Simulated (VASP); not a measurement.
# MnAs: cell size against the level of theory, part 3 of 4

Which functional gives the lattice of MnAs as experiment finds it, and is a dearer one worth its cost? LASPH is on for some levels and off for others; the table marks which. The start is a cell from a database of measured crystal structures.

VASP 6.6.1, plane waves and PAW; the level of theory is named at each step.

Still holding for the runs below: The magnetic state follows from one typed start and may not be the lowest. The k-mesh is coarse for a metal.

So far. Step 3 (Relaxation with PBEsol): It ends at 14.89 Å³/atom, -12.2 % from the start, with 0.00 GPa left. The conventional cell has a = 3.585 and c = 5.353 Å. The largest moment is 2.58 μB. That is far more than a functional's usual error. Step 4 (Relaxation with PBE): It ends at 16.09 Å³/atom, -5.1 % from the start, with -0.01 GPa left. The conventional cell has a = 3.669 and c = 5.523 Å. Against its usual tendency, PBE gives a cell smaller than the listed one. The largest moment is 3.00 μB.

The database entry behind the starting cell differs from later determinations by our own check (0.1 to 0.3 % short, probably kX units), so it need not match the best structure at ambient conditions.

### 5. Relaxation with r2SCAN

This step: r2SCAN, spin-polarised from a ferromagnetic start; plane waves and PAW (Mn_pv, As) (VASP 6.6.1).

r2SCAN adds the kinetic-energy density, costs more than a GGA and is run with LASPH.

The input, INCAR:

```
SYSTEM = MnAs
PREC = Accurate
ENCUT = 520
EDIFF = 1E-06
NELM = 100
ISMEAR = -1
SIGMA = 0.05
LREAL = .FALSE.
ALGO = Normal
METAGGA = R2SCAN
LASPH = .TRUE.
NBANDS = 26
ISPIN = 2
MAGMOM = 4 4 0 0
LMAXMIX = 4
LORBIT = 11
LWAVE = .FALSE.
LCHARG = .FALSE.
KPAR = 4
IBRION = 2
NSW = 60
ISIF = 3
EDIFFG = -0.01
```

The input, POSCAR:

```
MnAs
1.0
    3.7100000000      0.0000000000      0.0000000000
   -1.8550000000      3.2129542480      0.0000000000
    0.0000000000      0.0000000000      5.6910000000
Mn As
2 2
Direct
    0.0000000000      0.0000000000      0.0000000000
    0.0000000000      0.0000000000      0.5000000000
    0.3333333333      0.6666666667      0.2500000000
    0.6666666667      0.3333333333      0.7500000000
```

The input, KPOINTS:

```
Automatic mesh
0
Gamma
6 6 4
0 0 0
```

PAW data sets: Mn_pv and As (PBE family, release 64).

Launch:

```bash
$ mpirun -np 4 vasp_std
```

What it wrote:

```text
[banner, memory and clock lines left out]
running    4 mpi-ranks, on    1 nodes
[...]
[... a notice as in an earlier step ...]

 LDA part: xc-table for (None), standard interpolation
 POSCAR, INCAR and KPOINTS ok, starting setup
[...]
entering main loop
       N       E                     dE             d eps       ncg     rms          rms(c)
DAV:   1     0.313963327534E+03    0.31396E+03   -0.20732E+04  2288   0.154E+03
DAV:   2    -0.480339879064E+02   -0.36200E+03   -0.34784E+03  2196   0.427E+02
DAV:   3    -0.686099111175E+02   -0.20576E+02   -0.20025E+02  2552   0.109E+02
DAV:   4    -0.690776843478E+02   -0.46777E+00   -0.46611E+00  2438   0.155E+01
[...]
DAV:  14    -0.608464102898E+02   -0.29350E-04   -0.37473E-05  2276   0.553E-02    0.187E-02
DAV:  15    -0.608464300114E+02   -0.19722E-04   -0.47891E-06  2332   0.189E-02    0.667E-03
DAV:  16    -0.608464304290E+02   -0.41765E-06   -0.13224E-06  1232   0.876E-03
   1 F= -.60846430E+02 E0= -.60837147E+02  d E =-.608464E+02  mag=     7.0875
[... from here on, the cycles between the ionic steps are left out ...]
   2 F= -.60852531E+02 E0= -.60842409E+02  d E =-.610090E-02  mag=     7.1917
   3 F= -.60852581E+02 E0= -.60842337E+02  d E =-.615029E-02  mag=     7.2112
   4 F= -.60852594E+02 E0= -.60842371E+02  d E =-.616387E-02  mag=     7.2075
   5 F= -.60853151E+02 E0= -.60843178E+02  d E =-.556205E-03  mag=     7.1835
   6 F= -.60853522E+02 E0= -.60843805E+02  d E =-.927893E-03  mag=     7.1613
   7 F= -.60853498E+02 E0= -.60844233E+02  d E =-.903690E-03  mag=     7.1247
   8 F= -.60853651E+02 E0= -.60844146E+02  d E =-.105651E-02  mag=     7.1442
[...]
reached required accuracy - stopping structural energy minimisation
```

Run time: 3.2 min. Hardware: 4 MPI ranks of Intel Xeon 6975P-C (Granite Rapids), shared host; peak memory 1.1 GiB; 13 min of CPU time.

Parts of OUTCAR (step 5):

```text
  Total       -0.0010568     -0.0010568     -0.0074058      0.0000000      0.0000000      0.0000000
  in kB       -0.0245883     -0.0245883     -0.1723137      0.0000000      0.0000000      0.0000000
  external PRESSURE =      -0.0738301 kB  Pullay stress =       0.0000000 kB

 POSITION                                       TOTAL-FORCE (eV/Angst)
 -----------------------------------------------------------------------------------
      0.00000      0.00000      0.00000         0.000000      0.000000     -0.000000
      0.00000     -0.00000      2.82524         0.000000      0.000000     -0.000000
     -0.00000      2.16578      1.41262         0.000000     -0.000000     -0.000000
      1.87562      1.08289      4.23786        -0.000000      0.000000      0.000000
 -----------------------------------------------------------------------------------
    total drift:                               -0.000000      0.000000      0.000000

  FREE ENERGIE OF THE ION-ELECTRON SYSTEM (eV)
  ---------------------------------------------------
  free  energy   TOTEN  =       -60.8536508143 eV

  energy  without entropy=      -60.8346405605  energy(sigma->0) =      -60.84414569

 magnetization (x)
# of ion       s       p       d       tot
------------------------------------------
    1        0.039   0.033   3.636   3.708
    2        0.039   0.033   3.636   3.708
    3        0.017  -0.205   0.008  -0.180
    4        0.017  -0.205   0.008  -0.180
--------------------------------------------------
tot          0.113  -0.345   7.289   7.057

[... 2 parts as in an earlier step ...]

[... 2 further parts left out ...]
[key lines of the parts left out:]
E-fermi :   6.8663
```

The steps of the relaxation:

| step | energy less that of the first step (eV) | largest force (eV/Å) | pressure (GPa) | volume (Å³) |
| --- | --- | --- | --- | --- |
| 1 | 0.0000 | 0.0000 | 1.13 | 67.84 |
| 2 | -0.0061 | 0.0000 | -0.02 | 69.02 |
| 3 | -0.0062 | 0.0000 | -0.19 | 69.22 |
| 4 | -0.0062 | 0.0000 | -0.16 | 69.18 |
| 5 | -0.0067 | 0.0000 | -0.13 | 69.07 |
| 6 | -0.0071 | 0.0000 | -0.07 | 68.96 |
| 7 | -0.0071 | 0.0000 | 0.09 | 68.73 |
| 8 | -0.0072 | 0.0000 | -0.01 | 68.86 |

```csv
"conventional cell, symmetrised",before,after,change
a (Å),3.710,3.751,+1.1 %
b (Å),3.710,3.751,+1.1 %
c (Å),5.691,5.650,-0.7 %
volume (Å³/atom),16.96,17.21,+1.5 %
```

Final coordinates:

```cif
data_structure
_symmetry_space_group_name_H-M 'P 1'
_symmetry_Int_Tables_number 1
_cell_length_a 3.7512
_cell_length_b 3.7512
_cell_length_c 5.6505
_cell_angle_alpha 90.000
_cell_angle_beta 90.000
_cell_angle_gamma 120.000
_cell_volume 68.86
loop_
_atom_site_label
_atom_site_type_symbol
_atom_site_fract_x
_atom_site_fract_y
_atom_site_fract_z
_atom_site_occupancy
Mn1 Mn 0.00000 0.00000 0.00000 1
Mn2 Mn 0.00000 0.00000 0.50000 1
As3 As 0.33333 0.66667 0.25000 1
As4 As 0.66667 0.33333 0.75000 1
```

It ends at 17.21 Å³/atom, +1.5 % from the start, with -0.01 GPa left. The conventional cell has a = 3.751 and c = 5.650 Å. The largest moment is 3.71 μB.

### 6. Relaxation with PBE + D3(BJ)

This step: PBE with D3(BJ), spin-polarised from a ferromagnetic start; plane waves and PAW (Mn_pv, As) (VASP 6.6.1).

A dispersion term adds the long-range attraction that semilocal functionals lack. D3 with Becke-Johnson damping keeps a finite attraction at short range.

Changes to INCAR since step 5:

```diff
@@ -9,4 +9,4 @@
 ALGO = Normal
-METAGGA = R2SCAN
-LASPH = .TRUE.
+GGA = PE
+IVDW = 12
 NBANDS = 26
```

POSCAR is that of step 5.

KPOINTS is that of step 5.

Launch:

```bash
$ mpirun -np 4 vasp_std
```

What it wrote:

```text
[... set-up lines as in an earlier step ...]
 entering main loop
       N       E                     dE             d eps       ncg     rms          rms(c)
[... 15 cycles as in an earlier step ...]
   1 F= -.29717522E+02 E0= -.29707653E+02  d E =-.297175E+02  mag=     6.2525
[...]
2 F= -.29887601E+02 E0= -.29875644E+02  d E =-.170079E+00  mag=     5.3175
[...]
3 F= -.29887869E+02 E0= -.29876411E+02  d E =-.170347E+00  mag=     5.2782
[...]
4 F= -.29888458E+02 E0= -.29877075E+02  d E =-.589771E-03  mag=     5.2799
[...]
5 F= -.29888832E+02 E0= -.29877510E+02  d E =-.963710E-03  mag=     5.2822
[...]
reached required accuracy - stopping structural energy minimisation
```

Run time: 35 s. Hardware: 4 MPI ranks; peak memory 1 GiB; 2.3 min of CPU time.

OUTCAR, selected parts (step 6):

```text
 Edisp (eV)   -1.66432

 Edisp (eV)   -1.66297

  Total      -0.02834    -0.02834    -0.03230    -0.00000     0.00000     0.00000
  in kB      -0.74816    -0.74816    -0.85277    -0.00000     0.00000     0.00000
  external pressure =       -0.78 kB  Pullay stress =        0.00 kB

 POSITION                                       TOTAL-FORCE (eV/Angst)
 -----------------------------------------------------------------------------------
     -0.00000      0.00000      0.00000        -0.000000     -0.000000      0.000000
     -0.00000     -0.00000      2.70161        -0.000000      0.000000      0.000000
     -0.00000      2.07920      1.35081        -0.000000      0.000000      0.000000
      1.80064      1.03960      4.05242         0.000000      0.000000     -0.000000
 -----------------------------------------------------------------------------------
    total drift:                               -0.000000      0.000000      0.000000

  FREE ENERGIE OF THE ION-ELECTRON SYSTEM (eV)
  ---------------------------------------------------
  free  energy   TOTEN  =       -29.8888324316 eV

  energy  without entropy=      -29.8661869608  energy(sigma->0) =      -29.87750970

 magnetization (x)
# of ion       s       p       d       tot
------------------------------------------
    1        0.030   0.025   2.643   2.698
    2        0.030   0.025   2.643   2.698
    3       -0.001  -0.110   0.007  -0.104
    4       -0.001  -0.110   0.007  -0.104
--------------------------------------------------
tot          0.057  -0.169   5.301   5.188

[... 2 parts as in an earlier step ...]

[... 2 further parts left out ...]
[key lines of the parts left out:]
E-fermi :   7.9328
```

Spin moment in the PAW sphere by atom:

```
atom  spin moment in the PAW sphere (μB)
 Mn1                                2.70
 Mn2                                2.70
 As3                               -0.10
 As4                               -0.10
```

It ends at 15.17 Å³/atom, -10.5 % from the start, with -0.08 GPa left. The conventional cell has a = 3.601 and c = 5.403 Å. The largest moment is 2.70 μB. Against plain PBE, the dispersion term moves a by -1.8 % and c by -2.2 %.

### 7. Relaxation with r2SCAN + rVV10

This step: r2SCAN with rVV10, spin-polarised from a ferromagnetic start; plane waves and PAW (Mn_pv, As) (VASP 6.6.1).

LUSE_VDW switches on a nonlocal correlation term for dispersion.

Changes to INCAR since step 6:

```diff
@@ -9,4 +9,8 @@
 ALGO = Normal
-GGA = PE
-IVDW = 12
+METAGGA = R2SCAN
+LUSE_VDW = .TRUE.
+IVDW_NL = 2
+BPARAM = 11.95
+CPARAM = 0.0093
+LASPH = .TRUE.
 NBANDS = 26
```

POSCAR is that of step 6.

KPOINTS is that of step 6.

Launch:

```bash
$ mpirun -np 4 vasp_std
```

What it wrote:

```text
[banner, memory and clock lines left out]
running    4 mpi-ranks, on    1 nodes
[...]
|                                                                             |
|               ----> ADVICE to this user running VASP <----                  |
|                                                                             |
|     You have switched on vdW-DFT.                                           |
|     This routine was written and supplied by Jiri Klimes. We recommend      |
|     that you carefully read and cite the following publications:            |
|       J. Klimes, D.R. Bowler, A. Michelides                                 |
|          J. Phys.: Cond Matt. 22 022201 (2010)                              |
|       J. Klimes, D.R. Bowler, A. Michelides                                 |
|          Phys. Rev. B. 83, 195131 (2011)                                    |
|     and references therein.                                                 |
|                                                                             |

[...]
Total rVV10 correction in eV:      0.8562963    40.5771779
Total rVV10 correction in eV:      0.8562963    40.5771779
Total rVV10 correction in eV:      0.8562963    40.5771779
Total rVV10 correction in eV:      0.8562963    40.5771779
DAV:  18    -0.599895125316E+02   -0.15282E-06   -0.65875E-08  1142   0.193E-03
Total rVV10 correction in eV:      0.8562962    40.5771779
Total rVV10 correction in eV:      0.8562962    40.5771779
Total rVV10 correction in eV:      0.8562962    40.5771779
Total rVV10 correction in eV:      0.8562962    40.5771779
Total rVV10 correction in eV:      0.8562963    40.5771779
Total rVV10 correction in eV:      0.8562963    40.5771779
Total rVV10 correction in eV:      0.8562963    40.5771779
Total rVV10 correction in eV:      0.8562963    40.5771779
   1 F= -.59989513E+02 E0= -.59980279E+02  d E =-.599895E+02  mag=     7.0826
[... from here on, the cycles between the ionic steps are left out ...]
   2 F= -.59992190E+02 E0= -.59982994E+02  d E =-.267772E-02  mag=     7.0793
   3 F= -.59993393E+02 E0= -.59984280E+02  d E =-.388081E-02  mag=     7.0794
   4 F= -.59993801E+02 E0= -.59984786E+02  d E =-.407918E-03  mag=     7.0390
   5 F= -.59993824E+02 E0= -.59984803E+02  d E =-.430236E-03  mag=     7.0466
[...]
reached required accuracy - stopping structural energy minimisation
```

Run time: 4.5 min. Hardware: 4 MPI ranks; peak memory 1.6 GiB.

From OUTCAR (step 7):

```text
  Total       -0.0150547     -0.0150547      0.0190219      0.0000000      0.0000000     -0.0000000
  in kB       -0.3553147     -0.3553147      0.4489491      0.0000000      0.0000000     -0.0000000
  external PRESSURE =      -0.0872268 kB  Pullay stress =       0.0000000 kB

 POSITION                                       TOTAL-FORCE (eV/Angst)
 -----------------------------------------------------------------------------------
     -1.86810      3.23565      0.00000         0.000000      0.000000      0.000000
      0.00000      0.00000      2.80767         0.000000     -0.000000      0.000000
     -0.00000      2.15710      1.40383         0.000000     -0.000000     -0.000000
      1.86810      1.07855      4.21150        -0.000000      0.000000      0.000000
 -----------------------------------------------------------------------------------
    total drift:                               -0.000000      0.000000      0.000000

  FREE ENERGIE OF THE ION-ELECTRON SYSTEM (eV)
  ---------------------------------------------------
  free  energy   TOTEN  =       -59.9938235738 eV

  energy  without entropy=      -59.9757831593  energy(sigma->0) =      -59.98480337

 magnetization (x)
# of ion       s       p       d       tot
------------------------------------------
    1        0.038   0.032   3.592   3.663
    2        0.038   0.032   3.592   3.663
    3        0.017  -0.205   0.009  -0.180
    4        0.017  -0.205   0.009  -0.180
--------------------------------------------------
tot          0.110  -0.345   7.202   6.966

[... 2 parts as in an earlier step ...]

[... 2 further parts left out ...]
[key lines of the parts left out:]
E-fermi :   6.9876
```

Spin moment in the PAW sphere by atom:

```
atom  spin moment in the PAW sphere (μB)
 Mn1                                3.66
 Mn2                                3.66
 As3                               -0.18
 As4                               -0.18
```

It ends at 16.97 Å³/atom, +0.1 % from the start, with -0.01 GPa left. The conventional cell has a = 3.736 and c = 5.615 Å. The largest moment is 3.66 μB. Against plain r2SCAN, the dispersion term moves a by -0.4 % and c by -0.6 %.

### 8. Relaxation with optB88-vdW

This step: optB88-vdW, spin-polarised from a ferromagnetic start; plane waves and PAW (Mn_pv, As) (VASP 6.6.1).

optB88-vdW pairs nonlocal correlation with a B88-type exchange refitted to the binding of molecular dimers.

Changes to INCAR since step 7:

```diff
@@ -9,7 +9,7 @@
 ALGO = Normal
-METAGGA = R2SCAN
+GGA = BO
+AGGAC = 0
 LUSE_VDW = .TRUE.
-IVDW_NL = 2
-BPARAM = 11.95
-CPARAM = 0.0093
+PARAM1 = 0.1833333333
+PARAM2 = 0.22
 LASPH = .TRUE.
```

POSCAR is that of step 7.

KPOINTS is that of step 7.

Launch:

```bash
$ mpirun -np 4 vasp_std
```

What it wrote:

```text
[banner, memory and clock lines left out]
running    4 mpi-ranks, on    1 nodes
[...]
[... a notice as in an earlier step ...]

 [... a notice as in an earlier step ...]

 LDA part: xc-table for (Slater+PW92), standard interpolation
 POSCAR, INCAR and KPOINTS ok, starting setup
[...]
entering main loop
       N       E                     dE             d eps       ncg     rms          rms(c)
DAV:   1     0.346384264038E+03    0.34638E+03   -0.20209E+04  2288   0.150E+03
DAV:   2    -0.222036167171E+00   -0.34661E+03   -0.33259E+03  2198   0.411E+02
DAV:   3    -0.198943268561E+02   -0.19672E+02   -0.19045E+02  2548   0.104E+02
DAV:   4    -0.203503015466E+02   -0.45597E+00   -0.45348E+00  2416   0.148E+01
[...]
DAV:  14    -0.181368349395E+02   -0.65679E-05   -0.15098E-05  2354   0.302E-02    0.588E-03
DAV:  15    -0.181368360465E+02   -0.11070E-05   -0.12832E-06  1420   0.803E-03    0.252E-03
DAV:  16    -0.181368360548E+02   -0.83128E-08   -0.28291E-07  1146   0.404E-03
   1 F= -.18136836E+02 E0= -.18125945E+02  d E =-.181368E+02  mag=     6.1027
[... from here on, the cycles between the ionic steps are left out ...]
   2 F= -.18194159E+02 E0= -.18179836E+02  d E =-.573231E-01  mag=     5.6473
   3 F= -.18194287E+02 E0= -.18180226E+02  d E =-.574507E-01  mag=     5.6814
   4 F= -.18194270E+02 E0= -.18180332E+02  d E =-.574339E-01  mag=     5.6939
   5 F= -.18194690E+02 E0= -.18180732E+02  d E =-.419816E-03  mag=     5.6962
   6 F= -.18194984E+02 E0= -.18180913E+02  d E =-.714259E-03  mag=     5.6978
   7 F= -.18195037E+02 E0= -.18181003E+02  d E =-.767205E-03  mag=     5.6986
   8 F= -.18195034E+02 E0= -.18181008E+02  d E =-.764042E-03  mag=     5.6982
   9 F= -.18195126E+02 E0= -.18180838E+02  d E =-.921251E-04  mag=     5.6636
 trial-energy change:   -0.000092  1 .order   -0.000087   -0.000188    0.000014
 step:   1.2736(harm=  1.2618)  dis= 0.00000  next Energy=   -18.195127 (dE=-0.926E-04)
 reached required accuracy - stopping structural energy minimisation
```

Run time: 4.1 min. Hardware: 4 MPI ranks; peak memory 1.9 GiB.

From OUTCAR (step 8):

```text
  Total        0.0221224      0.0221224     -0.0084462      0.0000000      0.0000000     -0.0000000
  in kB        0.5549219      0.5549219     -0.2118664      0.0000000      0.0000000     -0.0000000
  external PRESSURE =       0.2993258 kB  Pullay stress =       0.0000000 kB

 POSITION                                       TOTAL-FORCE (eV/Angst)
 -----------------------------------------------------------------------------------
      3.65947      0.00000     -0.00000         0.000000     -0.000000      0.000000
      3.65947     -0.00000      2.75369         0.000000      0.000000      0.000000
     -0.00000      2.11279      1.37684        -0.000000      0.000000     -0.000000
      1.82973      1.05640      4.13053         0.000000      0.000000      0.000000
 -----------------------------------------------------------------------------------
    total drift:                                0.000000      0.000000      0.000000

  FREE ENERGIE OF THE ION-ELECTRON SYSTEM (eV)
  ---------------------------------------------------
  free  energy   TOTEN  =       -18.1951261252 eV

  energy  without entropy=      -18.1665497024  energy(sigma->0) =      -18.18083791

 magnetization (x)
# of ion       s       p       d       tot
------------------------------------------
    1        0.030   0.023   2.816   2.869
    2        0.030   0.023   2.816   2.869
    3        0.002  -0.113   0.008  -0.102
    4        0.002  -0.113   0.008  -0.102
--------------------------------------------------
tot          0.066  -0.178   5.647   5.534

[... 2 parts as in an earlier step ...]

[... 2 further parts left out ...]
[key lines of the parts left out:]
E-fermi :   7.2299
```

It ends at 15.97 Å³/atom, -5.8 % from the start, with 0.03 GPa left. The conventional cell has a = 3.659 and c = 5.507 Å. The largest moment is 2.87 μB.

[end of part 3 of 4]

[Lines on the potential files, build, host, timing and source positions are cut from VASP's logs without a mark.]

[Logs are printed without paths, hosts, clocks, repeated set-up lines and the standing remarks that a program may print on its own settings, such as how far it seeks lower states.]

[Hosts, paths, dates, database ids (printed as entryN), source tags and the programs' standing remarks are cut or masked in the printed files.]

[A measured line is paired with the nearest computed mode of its activity, which favours agreement.]

[In band tables of VASP the shares of atoms and orbitals are scaled to a sum of 1 inside the atoms' spheres.]
